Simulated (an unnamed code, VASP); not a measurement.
**B27P26C (C_P) in two plane-wave programs**

Wanted: the spread between two codes on one cell, functional and k mesh. Of the first pair: The structure shown is the start of the unnamed-code relaxation below; VASP solves that cell, so the two are compared at the walk's first step.

Program: the unnamed code. Level of theory: plane waves, with VASP 6.6.1 beside it; r2SCAN. Results are calculated unless marked as measured.

## 1. The structure

The cell holds 54 atoms: 27 B, 26 P and 1 C. Its edges and angles: a = 9.623 Å, b = 9.623 Å, c = 9.623 Å, α = 60.0°, β = 60.0°, γ = 60.0°. It derives from BP (BP (F-43m)). Nearest the centre at fractional (0.250, 0.583, 0.583): C54 at 0.05 Å, B17 at 1.92 Å, B18 at 1.92 Å, B15 at 1.93 Å, B9 at 1.98 Å, P50 at 3.16 Å, P31 at 3.18 Å, P52 at 3.18 Å.

Structure file:

```xyz
54
Lattice="0.0000 6.8046 6.8046 6.8046 0.0000 6.8046 6.8046 6.8046 0.0000" Properties=species:S:1:pos:R:3 pbc="T T T"
B     6.8015    0.0392    6.7737
B     2.2844    9.0445    6.7667
B     4.5791   11.3606    6.8216
B     2.2307    0.0146    2.2385
B     4.5656    9.0324    9.0682
B     6.7575    4.5481    2.2560
B    11.3015    6.8024    4.5671
B     6.7694    2.2334    4.5435
B     9.0971   11.3124   11.3740
B    13.5906    9.1107    9.0996
B     9.1132    4.5535    9.0488
B    11.3053    6.8390    9.0792
B     2.2585    2.2978    4.4973
B     4.5339    4.5417    4.4867
B     6.8432    6.8180    4.5651
B    11.3441    9.0258    6.8214
B     6.8206    4.5679    6.7692
B     9.0274    6.7860    6.7944
B    13.5881   11.3037   11.3150
B     9.0328    6.7761   11.3506
B    11.3309    9.0934   11.2965
B     2.2404    4.5779    6.8052
B     4.5337    6.8037    6.8545
B     6.7610    9.0971    6.8023
B     4.5792    4.5272    9.0968
B     6.8388    6.8405    9.0786
B     9.0646    9.1125    9.1020
P     3.4043    3.3695    3.3646
P     5.6926    5.6314    3.3803
P     7.9338    7.9593    3.4476
P     5.7064    3.4021    5.7052
P    10.1843    7.9793    5.6889
P     7.9757    3.4228    7.9652
P    10.1860    5.6250    7.9400
P    12.4817    7.9862    7.9248
P     3.3535    5.6662    5.6602
P     5.6510    7.9730    5.7011
P     7.9686   10.2430    5.6876
P     5.6438    5.6732    7.8965
P     7.9343    7.9885    7.9387
P    10.2505   10.2049    7.9629
P     7.9454    5.6269   10.2304
P    10.2555    7.9437   10.1963
P    12.4465   10.1935   10.1680
P     3.3779    7.9551    7.9791
P     5.6708   10.1745    7.9768
P     7.9271   12.5013    7.8977
P     5.6884    7.9309   10.1608
P     7.9397   10.2507   10.1829
P    10.1813   12.4580   10.2463
P     7.9477    7.8909   12.4632
P    10.2170   10.2524   12.4929
P    12.5079   12.4566   12.5079
C     7.9052    5.7049    5.6845
```

## 2. The unnamed code: relaxation, r2SCAN

The unnamed code runs on its PAW soft_1 files.

The two programs are compared at the cell with which this relaxation starts, whose forces are those of its first step.

Contents of input.yaml:

```yaml
crystal:
  lattice:
    - [0.0, 2.26818541, 2.26818541]
    - [2.26818541, 0.0, 2.26818541]
    - [2.26818541, 2.26818541, 0.0]
  atoms:
    - { symbol: B, position: [0.0, 0.0, 0.0] }
    - { symbol: P, position: [0.75, 0.75, 0.75] }
  supercell: [3, 3, 3]
  defects: [{ substitution: { at: 9, symbol: C } }]
basis:
  ecutwfc: 500
  xc_grid: 2
hamiltonian:
  xc: r2scan
  pseudopotentials: { kind: paw, paw: { folder: soft_1 } }
kpoints:
  mp_grid: { grid: [2, 2, 2], shift: [0.5, 0.5, 0.5] }
magnetization:
  spin_polarized: true
  initial_magnetization: 1
  spin_locking: { lock_magnetization: hard }
scf:
  occupations: { method: fixed }
  max_iter: 100
output:
  forces: true
  charged_corrections: { epsilon: 9.31, static_epsilon: 9.42 }
relax:
  f_tol: 0.02
  max_steps: 80
  random_displacement: { amplitude: 0.05, seed: 2479 }
checkpoint:
  write: "../q0_M1.relax.run"
  compress: false
  write_wavefunctions: true
  write_every: 100000
```

The run is started by

```console
dft run input.yaml --threads 4 --pin off --max-ram 7536MiB --backend cpu --events-out ev --progress --plain --runs-dir out
```

Numbers of over 12 decimals in the logs are rounded to 6 here.

Log:

```text
Warning: This run holds its total moment fixed (magnetization.spin_locking.lock_magnetization: hard) and mixes its density by anderson or broyden (scf.mixing.algorithm, typed or taken by auto). Slabs with a fixed moment have converged under broyden above another state at the same moment, at the default mixing steps and at smaller ones, and under scf.lower_state_search: standard, light or off a state that such a mixer [...]
Engine: dft, aarch64-unknown-linux-gnu
Pseudopotentials: kind: paw
Pseudopotential: B, paw, valence charge 3, recommended cutoff 500 eV (meta_gga), soft_1/B.paw
Pseudopotential: P, paw, valence charge 5, recommended cutoff 500 eV (meta_gga), soft_1/P.paw
Pseudopotential: C, paw, valence charge 4, recommended cutoff 500 eV (meta_gga), soft_1/C.paw
Functional definition: r2SCAN
  parameter k0 = 0.174
  parameter k1 = 0.065
  parameter a1 = 4.9479
  exchange = r2scan_x(k0 = k0, k1 = k1, a1 = a1)
  correlation = r2scan_c
Crystal: 54 atoms, lattice volume = 630.129 Å³
Basis set: ecut = 500 eV, 16049 PW (Γ), exchange–correlation on 144×144×144 points (8 copies of the dense FFT grid, shifted against one another)
Bands: 162, of which v1, the nominal top of the filled ones, is band 108 counted from 1 (107 counted from 0)
Symmetry: 1 space group operations
k-points: 4 of 8 (time reversal used)
Non-local potential: B, projectors of the file, l = 0: 2, l = 1: 2, l = 2: 1
Non-local potential: P, projectors of the file, l = 0: 2, l = 1: 2, l = 2: 1
Non-local potential: C, projectors of the file, l = 0: 2, l = 1: 2, l = 2: 1
PAW form: soft (Blöchl's): semilocal exchange-correlation on the pseudo side does not see the compensation charge
PAW frozen core: B, regenerated for the run's functional (the file was generated under x = pbe(κ = 0.804, μ = 0.219515), c = pbe(β = 0.066725))
PAW frozen core: P, regenerated for the run's functional (the file was generated under x = pbe(κ = 0.804, μ = 0.219515), c = pbe(β = 0.066725))
PAW frozen core: C, regenerated for the run's functional (the file was generated under x = pbe(κ = 0.804, μ = 0.219515), c = pbe(β = 0.066725))
PAW one-centre angular grid: B, 302 points (default); XC on 223 of its mesh's 2233 points in the sphere
PAW one-centre angular grid: P, 302 points (default); XC on 160 Gauss nodes
PAW one-centre angular grid: C, 302 points (default); XC on 219 of its mesh's 2255 points in the sphere
Initial density: superposition of atomic densities (chi_scale 0.1, normalization cell, long waves kept (reshape's long-wave potential 0.13 eV rms))
Starting moments: Σ|m| = 1 μB on 54 of 54 sites
Initial wavefunctions: pseudopotential atomic-orbital guess
Functional: x = r2scan, c = r2scan; τ floored in thin density (d = 2e-4 eV/Å³)
SCF iter   1: F=—  HF=-24246.808182 eV  |F-HF|=—  |Δ(HF+E_count)|=         —  Δρ=4.21e-2 (↑4.21e-2 ↓4.13e-2)  dr2=4.63e1  dr2_τ=1.37e0  dr2_m=9.84e-3  M=1.000 μB ∫|m|=1.001 μB  β_m=1.20  ethr=3.10e-3  ⟨swp⟩=5.8  Hψ=4626  notcnv=0  defer=392
preconditioner: auto → Resta (q_TF=auto, 2.281 Å⁻¹)  ε∞=4.5  [insulator: Δε(μ)=0.077 eV  Ē_g=11.654 eV  n_scr=136 (ndim 8)  ℏωp=21.7 eV  f_vac=0.000  ε∞_Penn≈4.5]
spin=Collinear: Resta preconditioning applied to the charge; magnetization (m = ρ↑ − ρ↓) channel mixes plain (no charge-response kernel on spin).
SCF iter   2: F=—  HF=-24240.708268 eV  |F-HF|=—  |Δ(HF+E_count)|=    6.10e0  Δρ=2.90e-2 (↑2.90e-2 ↓2.89e-2)  dr2=2.11e1  dr2_τ=4.54e-2  dr2_m=4.24e-4  M=1.000 μB ∫|m|=1.080 μB  β_m=1.20  ethr=3.10e-3  ⟨swp⟩=2.0  Hψ=2110  notcnv=0  defer=405  κ⁻¹=1.0e0(r=1)
SCF iter   3: F=—  HF=-24237.724715 eV  |F-HF|=—  |Δ(HF+E_count)|=    2.98e0  Δρ=1.03e-2 (↑1.02e-2 ↓1.03e-2)  dr2=2.43e0  dr2_τ=9.44e-3  dr2_m=4.30e-4  M=1.000 μB ∫|m|=1.128 μB  β_m=1.20  ethr=3.10e-3  ⟨swp⟩=2.0  Hψ=1816  notcnv=0  defer=401  κ⁻¹=6.5e-2(r=2)
SCF iter   4: F=—  HF=-24237.647037 eV  |F-HF|=—  |Δ(HF+E_count)|=   7.77e-2  Δρ=4.97e-3 (↑4.97e-3 ↓4.94e-3)  dr2=6.44e-1  dr2_τ=1.79e-3  dr2_m=4.39e-5  M=1.000 μB ∫|m|=1.095 μB  β_m=1.20  ethr=1.13e-3  ⟨swp⟩=3.0  Hψ=1578  notcnv=0  defer=420  κ⁻¹=7.0e-3(r=3)
SCF iter   5: F=—  HF=-24237.620885 eV  |F-HF|=—  |Δ(HF+E_count)|=   2.62e-2  Δρ=9.62e-4 (↑9.30e-4 ↓9.62e-4)  dr2=1.30e-2  dr2_τ=4.21e-4  dr2_m=1.30e-4  M=1.000 μB ∫|m|=1.067 μB  β_m=1.20  ethr=2.99e-4  ⟨swp⟩=3.0  Hψ=1794  notcnv=0  defer=420  κ⁻¹=8.5e-5(r=4)
[...]
k-point 2 ↑: bands = [... 104 lower, 7.6942, 7.9131, 8.3155, 8.5635, 10.8267, 11.6694, 11.7863, 11.7956, ... 50 higher]
  k-point 3 ↓: bands = [... 104 lower, 7.7366, 7.9549, 8.3252, 8.6082, 10.8394, 11.6983, 11.8086, 11.8141, ... 50 higher]
--- Relaxed structure (10 steps of the walk, 10 accepted, 0 SCFs on fresh bases) ---
  F+E_penalty+E_count = -24240.11444183 eV   max|allowed force component| = 9.466e-3 eV/Å
  atoms:
    - { symbol: B, position: [0.000474453, -0.000616839, 6.254011240037475e-5] }
    - { symbol: P, position: [0.250818, 0.249769, 0.250203] }
    - { symbol: B, position: [0.000537345, -0.000417213, 0.333777] }
    - { symbol: P, position: [0.250696, 0.254308, 0.583378] }
    - { symbol: B, position: [0.000523316, -0.000381445, 0.666011] }
    - { symbol: P, position: [0.250719, 0.254018, 0.912845] }
    - { symbol: B, position: [0.000498892, 0.333047, 0.000363221] }
    - { symbol: P, position: [0.250731, 0.582900, 0.254737] }
    - { symbol: B, position: [0.000194964, 0.332764, 0.333498] }
    - { symbol: C, position: [0.251736, 0.583283, 0.583433] }
    - { symbol: B, position: [0.000473288, 0.333006, 0.665968] }
    - { symbol: P, position: [0.250766, 0.582840, 0.912806] }
    - { symbol: B, position: [0.000514061, 0.665290, 0.000396533] }
    - { symbol: P, position: [0.250783, 0.912396, 0.254421] }
    - { symbol: B, position: [0.000511243, 0.665217, 0.333727] }
    - { symbol: P, position: [0.250800, 0.912420, 0.583270] }
    - { symbol: B, position: [0.029721, 0.656089, 0.656936] }
    - { symbol: P, position: [0.251164, 0.916237, 0.916693] }
    - { symbol: B, position: [0.333520, -0.000429075, 0.000274816] }
    - { symbol: P, position: [0.583773, 0.249996, 0.250497] }
    - { symbol: B, position: [0.332773, -0.000258927, 0.333718] }
    - { symbol: P, position: [0.580245, 0.253860, 0.583422] }
    - { symbol: B, position: [0.333483, -0.000373018, 0.666630] }
    - { symbol: P, position: [0.583847, 0.249913, 0.916567] }
    - { symbol: B, position: [0.332732, 0.333051, 0.000449547] }
    - { symbol: P, position: [0.580319, 0.582968, 0.254294] }
    - { symbol: B, position: [0.332612, 0.333080, 0.333758] }
    - { symbol: P, position: [0.580445, 0.582873, 0.583272] }
    - { symbol: B, position: [0.323342, 0.362582, 0.656969] }
    - { symbol: P, position: [0.584085, 0.583336, 0.916690] }
    - { symbol: B, position: [0.333501, 0.665981, 0.000289161] }
    - { symbol: P, position: [0.583889, 0.916082, 0.250391] }
    - { symbol: B, position: [0.323383, 0.656126, 0.363489] }
    - { symbol: P, position: [0.584088, 0.916215, 0.583816] }
    - { symbol: B, position: [0.323368, 0.656002, 0.656735] }
    - { symbol: P, position: [0.584049, 0.916173, 0.916628] }
    - { symbol: B, position: [0.666971, -0.000575579, 8.037869898464001e-5] }
    - { symbol: P, position: [0.917529, 0.249686, 0.250160] }
    - { symbol: B, position: [0.666911, -0.000562291, 0.333576] }
    - { symbol: P, position: [0.917610, 0.249689, 0.583466] }
    - { symbol: B, position: [0.667102, -0.000403581, 0.666647] }
    - { symbol: P, position: [0.917754, 0.249938, 0.916554] }
    - { symbol: B, position: [0.666893, 0.332928, 0.000103179] }
    - { symbol: P, position: [0.917648, 0.582973, 0.250156] }
    - { symbol: B, position: [0.666954, 0.333102, 0.333824] }
    - { symbol: P, position: [0.922215, 0.582817, 0.583310] }
    - { symbol: B, position: [0.667046, 0.333042, 0.666059] }
    - { symbol: P, position: [0.921929, 0.582833, 0.912770] }
    - { symbol: B, position: [0.667108, 0.665981, 0.000263767] }
    - { symbol: P, position: [0.917773, 0.916021, 0.250451] }
    - { symbol: B, position: [0.667112, 0.665352, 0.333715] }
    - { symbol: P, position: [0.921857, 0.912305, 0.583349] }
    - { symbol: B, position: [0.667128, 0.665962, 0.666616] }
    - { symbol: P, position: [0.917791, 0.916001, 0.916518] }
```

The job ended after 8.9 min (4 threads of Arm Neoverse V1, shared host; peak memory 3.5 GiB).

## 3. VASP: single point, r2SCAN, start cell, pair 1

The same cell, functional and mesh now go to VASP, with its own data sets.

Lines of VASP's logs that name or quote its potential files are left out.

Contents of INCAR:

```
SYSTEM = B27P26C
PREC = Accurate
ENCUT = 580
EDIFF = 1E-06
NELM = 200
ISMEAR = 0
SIGMA = 0.01
LREAL = Auto
ALGO = Normal
METAGGA = R2SCAN
LASPH = .TRUE.
NBANDS = 145
ISPIN = 2
MAGMOM = 0.01 0.01 0.01 0.01 0.01 0.01 0.01 0.01 0.01 0.01 0.01 0.01 0.01 0.01 0.01 0.01 0.01 0.01 0.01 0.01 0.01 0.01 0.01 0.01 0.01 0.01 0.01 0.01 0.01 0.01 0.01 0.01 0.01 0.01 0.01 0.01 0.01 0.01 0.01 0.01 0.01 0.01 0.01 0.01 0.01 0.01 0.01 0.01 0.01 0.01 0.01 0.01 0.01 0.02
LORBIT = 11
LWAVE = .FALSE.
LCHARG = .FALSE.
ISIF = 2
ISYM = 0
NUPDOWN = 1
GGA_COMPAT = .FALSE.
LMIXTAU = .TRUE.
```

Contents of POSCAR:

```
B27P26C
1.0
    0.0000000000      6.8045562257      6.8045562257
    6.8045562257      0.0000000000      6.8045562257
    6.8045562257      6.8045562257      0.0000000000
B P C
27 26 1
Direct
    0.0008356901      0.9946229410      0.0049230984
    0.9939436168      0.0004873205      0.3352324420
    0.9995630869      0.0029411176      0.6699979909
    0.0016440455      0.3273237704      0.0005024575
    0.9945584254      0.3381132323      0.3328529334
    0.0034227067      0.3281177972      0.6649678318
    0.0049954029      0.6661819448      0.9946926003
    0.0005502196      0.6671707676      0.3276641306
    0.9985388467      0.6729820944      0.6639306591
    0.3394494694      0.9978264563      0.9994587450
    0.3298601592      0.9999516500      0.3393205851
    0.3389622958      0.9953272485      0.6661001614
    0.3333507616      0.3275718395      0.0043385636
    0.3302570257      0.3291122045      0.3371888517
    0.3335900130      0.3372950305      0.6683873054
    0.3308878530      0.6715926577      0.9955448968
    0.3318766757      0.6629329453      0.3394257353
    0.3345487824      0.6639536584      0.6627231594
    0.6635720024      0.9992865075      0.9976229163
    0.6682163170      0.9998666335      0.3275967493
    0.6656628074      0.9944786995      0.6707075155
    0.6718117756      0.3282853320      0.0009600920
    0.6704678966      0.3368683312      0.3294023042
    0.6714933125      0.3281689394      0.6654267890
    0.6646116734      0.6722565511      0.0007100390
    0.6672206606      0.6669802335      0.3380576813
    0.6723323092      0.6652995214      0.6668396659
    0.2446749567      0.2497846213      0.2505070784
    0.2438860000      0.2528793859      0.5837077200
    0.2551976121      0.2514598224      0.9144970360
    0.2498938129      0.5885429361      0.2500769255
    0.2559984725      0.5800435574      0.9166390567
    0.2507319278      0.9198384571      0.2522776568
    0.2482890793      0.9185709975      0.5783673276
    0.2519868957      0.9126379141      0.9216706853
    0.5858521655      0.2459740128      0.2468610655
    0.5895415317      0.2482950311      0.5821785240
    0.5850452797      0.2508033505      0.9202697858
    0.5823959519      0.5780698799      0.2513417398
    0.5873147149      0.5793541664      0.5866720573
    0.5817665941      0.5884649002      0.9179544254
    0.5813639228      0.9220923881      0.2455603929
    0.5793629840      0.9190925598      0.5880521620
    0.5815890660      0.9126970656      0.9164520496
    0.9226366558      0.2499736858      0.2464416406
    0.9170702384      0.2552040048      0.5781814228
    0.9164430851      0.2442107090      0.9207569593
    0.9114010222      0.5818328733      0.2541330313
    0.9180585468      0.5784236135      0.5883910526
    0.9201902802      0.5856088726      0.9106378571
    0.9116271942      0.9199696927      0.2480238893
    0.9205792108      0.9153856318      0.5861152245
    0.9153081837      0.9228510709      0.9153158257
    0.2560171365      0.5793769453      0.5823781696
```

Contents of KPOINTS:

```
Points of the shifted mesh
8
Reciprocal
 0.2500000000  0.2500000000  0.2500000000 1
 0.2500000000  0.2500000000  0.7500000000 1
 0.2500000000  0.7500000000  0.2500000000 1
 0.2500000000  0.7500000000  0.7500000000 1
 0.7500000000  0.2500000000  0.2500000000 1
 0.7500000000  0.2500000000  0.7500000000 1
 0.7500000000  0.7500000000  0.2500000000 1
 0.7500000000  0.7500000000  0.7500000000 1
```

Potentials, in the order of the species: B, P and C (PBE family, release 64).

The run is started by

```console
export OMP_NUM_THREADS=3
mpirun -np 1 vasp_std
```

Log:

```text
[banner, memory and clock lines left out]
running    1 mpi-ranks, on    1 nodes
[...]
Offloading initialized ...    1 GPUs detected
[...]
|                                                                             |
|               ----> ADVICE to this user running VASP <----                  |
|                                                                             |
|     You enforced a specific xc type in the INCAR file but a different       |
|     [... a line on the potential file left out ...]
|     I HOPE YOU KNOW WHAT YOU ARE DOING!                                     |
|                                                                             |

 LDA part: xc-table for (None), standard interpolation
 POSCAR, INCAR and KPOINTS ok, starting setup
[...]
entering main loop
       N       E                     dE             d eps       ncg     rms          rms(c)
DAV:   1     0.639918777326E+03    0.63992E+03   -0.10449E+05  4640   0.149E+03
DAV:   2    -0.437121115018E+03   -0.10770E+04   -0.10190E+04  5593   0.243E+02
DAV:   3    -0.511338110957E+03   -0.74217E+02   -0.73088E+02  5728   0.589E+01
DAV:   4    -0.513039855998E+03   -0.17017E+01   -0.16879E+01  5768   0.946E+00
[...]
DAV:  13    -0.463055981962E+03   -0.17682E-04   -0.10776E-04  5664   0.260E-02    0.392E-02
DAV:  14    -0.463055985826E+03   -0.38638E-05   -0.12628E-05  5568   0.924E-03    0.198E-02
DAV:  15    -0.463055985141E+03    0.68504E-06   -0.64054E-06  5384   0.691E-03
   1 F= -.46305599E+03 E0= -.46305599E+03  d E =-.425440E-07  mag=     1.0000
```

OUTCAR, selected parts (step 3):

```text
  FREE ENERGIE OF THE ION-ELECTRON SYSTEM (eV)
  ---------------------------------------------------
  free  energy   TOTEN  =      -463.0559851406 eV

  energy  without entropy=     -463.0559850980  energy(sigma->0) =     -463.05598512

 magnetization (x)
# of ion       s       p       d       tot
------------------------------------------
    1        0.001   0.010   0.000   0.010
    2        0.001   0.009   0.000   0.010
    3        0.000   0.009   0.000   0.009
    4        0.001   0.009   0.000   0.010
    5        0.000   0.007   0.000   0.007
    6        0.000   0.008   0.000   0.008
    7        0.001   0.012   0.000   0.013
    8        0.001   0.013   0.000   0.014
    9        0.002   0.037   0.000   0.040
   10        0.001   0.013   0.000   0.014
   11        0.000   0.007   0.000   0.008
   12        0.001   0.012   0.000   0.013
   13        0.000   0.007   0.000   0.008
[...]
--------------------------------------------------
tot          0.025   0.634   0.000   0.658

[... 1 further part left out ...]
```

The run ends at a pressure of -2.41 GPa, with forces up to 2.6 eV/Å.

## 4. Comparison

Known differences besides the potentials themselves: VASP starts from the moments at which the unnamed code ended; VASP keeps PBE cores, the unnamed code makes them for the functional; fixed occupations in the unnamed code, narrow Gaussian smearing in VASP; the cutoff is 500 eV in the unnamed code and 580 eV in VASP (PREC = Accurate, projectors in real space). Total energies have different zeros and are not compared.

Forces on 8 of the 54 atoms, those with the largest forces and the largest differences (eV/Å; atoms numbered as in POSCAR):

| atom | unnamed code x, y, z | VASP x, y, z |
| --- | --- | --- |
| B9 | -2.053, 1.665, 0.454 | -2.039, 1.628, 0.453 |
| B15 | 0.638, -1.998, 1.328 | 0.667, -2.027, 1.348 |
| B17 | 1.687, 1.169, -1.042 | 1.695, 1.105, -0.977 |
| B18 | -1.325, -1.323, -1.581 | -1.313, -1.339, -1.535 |
| P29 | -0.464, 1.856, 0.898 | -0.456, 1.870, 0.873 |
| P34 | 0.552, 1.915, -0.541 | 0.549, 1.929, -0.546 |
| P43 | -1.857, 0.081, 0.613 | -1.834, 0.071, 0.604 |
| C54 | 0.194, 0.412, 0.618 | 0.147, 0.493, 0.566 |

The forces differ by 18 meV/Å r.m.s., which is 2.4 % of the r.m.s. force of 0.768 eV/Å (both taken over all components). Moments aren't recorded for both runs of this pair, so they may hold unlike magnetic states.

## 5. The unnamed code: relaxation, r2SCAN

This run makes the geometry at which the two programs are then compared.

The structure compared here is the end of the unnamed-code relaxation.

This is the run of step 2 again, met here at its other cell.

[end of part 1 of 2]

[Lines on the potential files, build, host, timing and source positions are cut from VASP's logs without a mark.]

[Logs are printed without paths, hosts, clocks, repeated set-up lines and the standing remarks that a program may print on its own settings, such as how far it seeks lower states.]

[Hosts, paths, dates, database ids (printed as entryN), source tags and the programs' standing remarks are cut or masked in the printed files.]

[VASP runs that did not converge can be left out without a line of their own.]
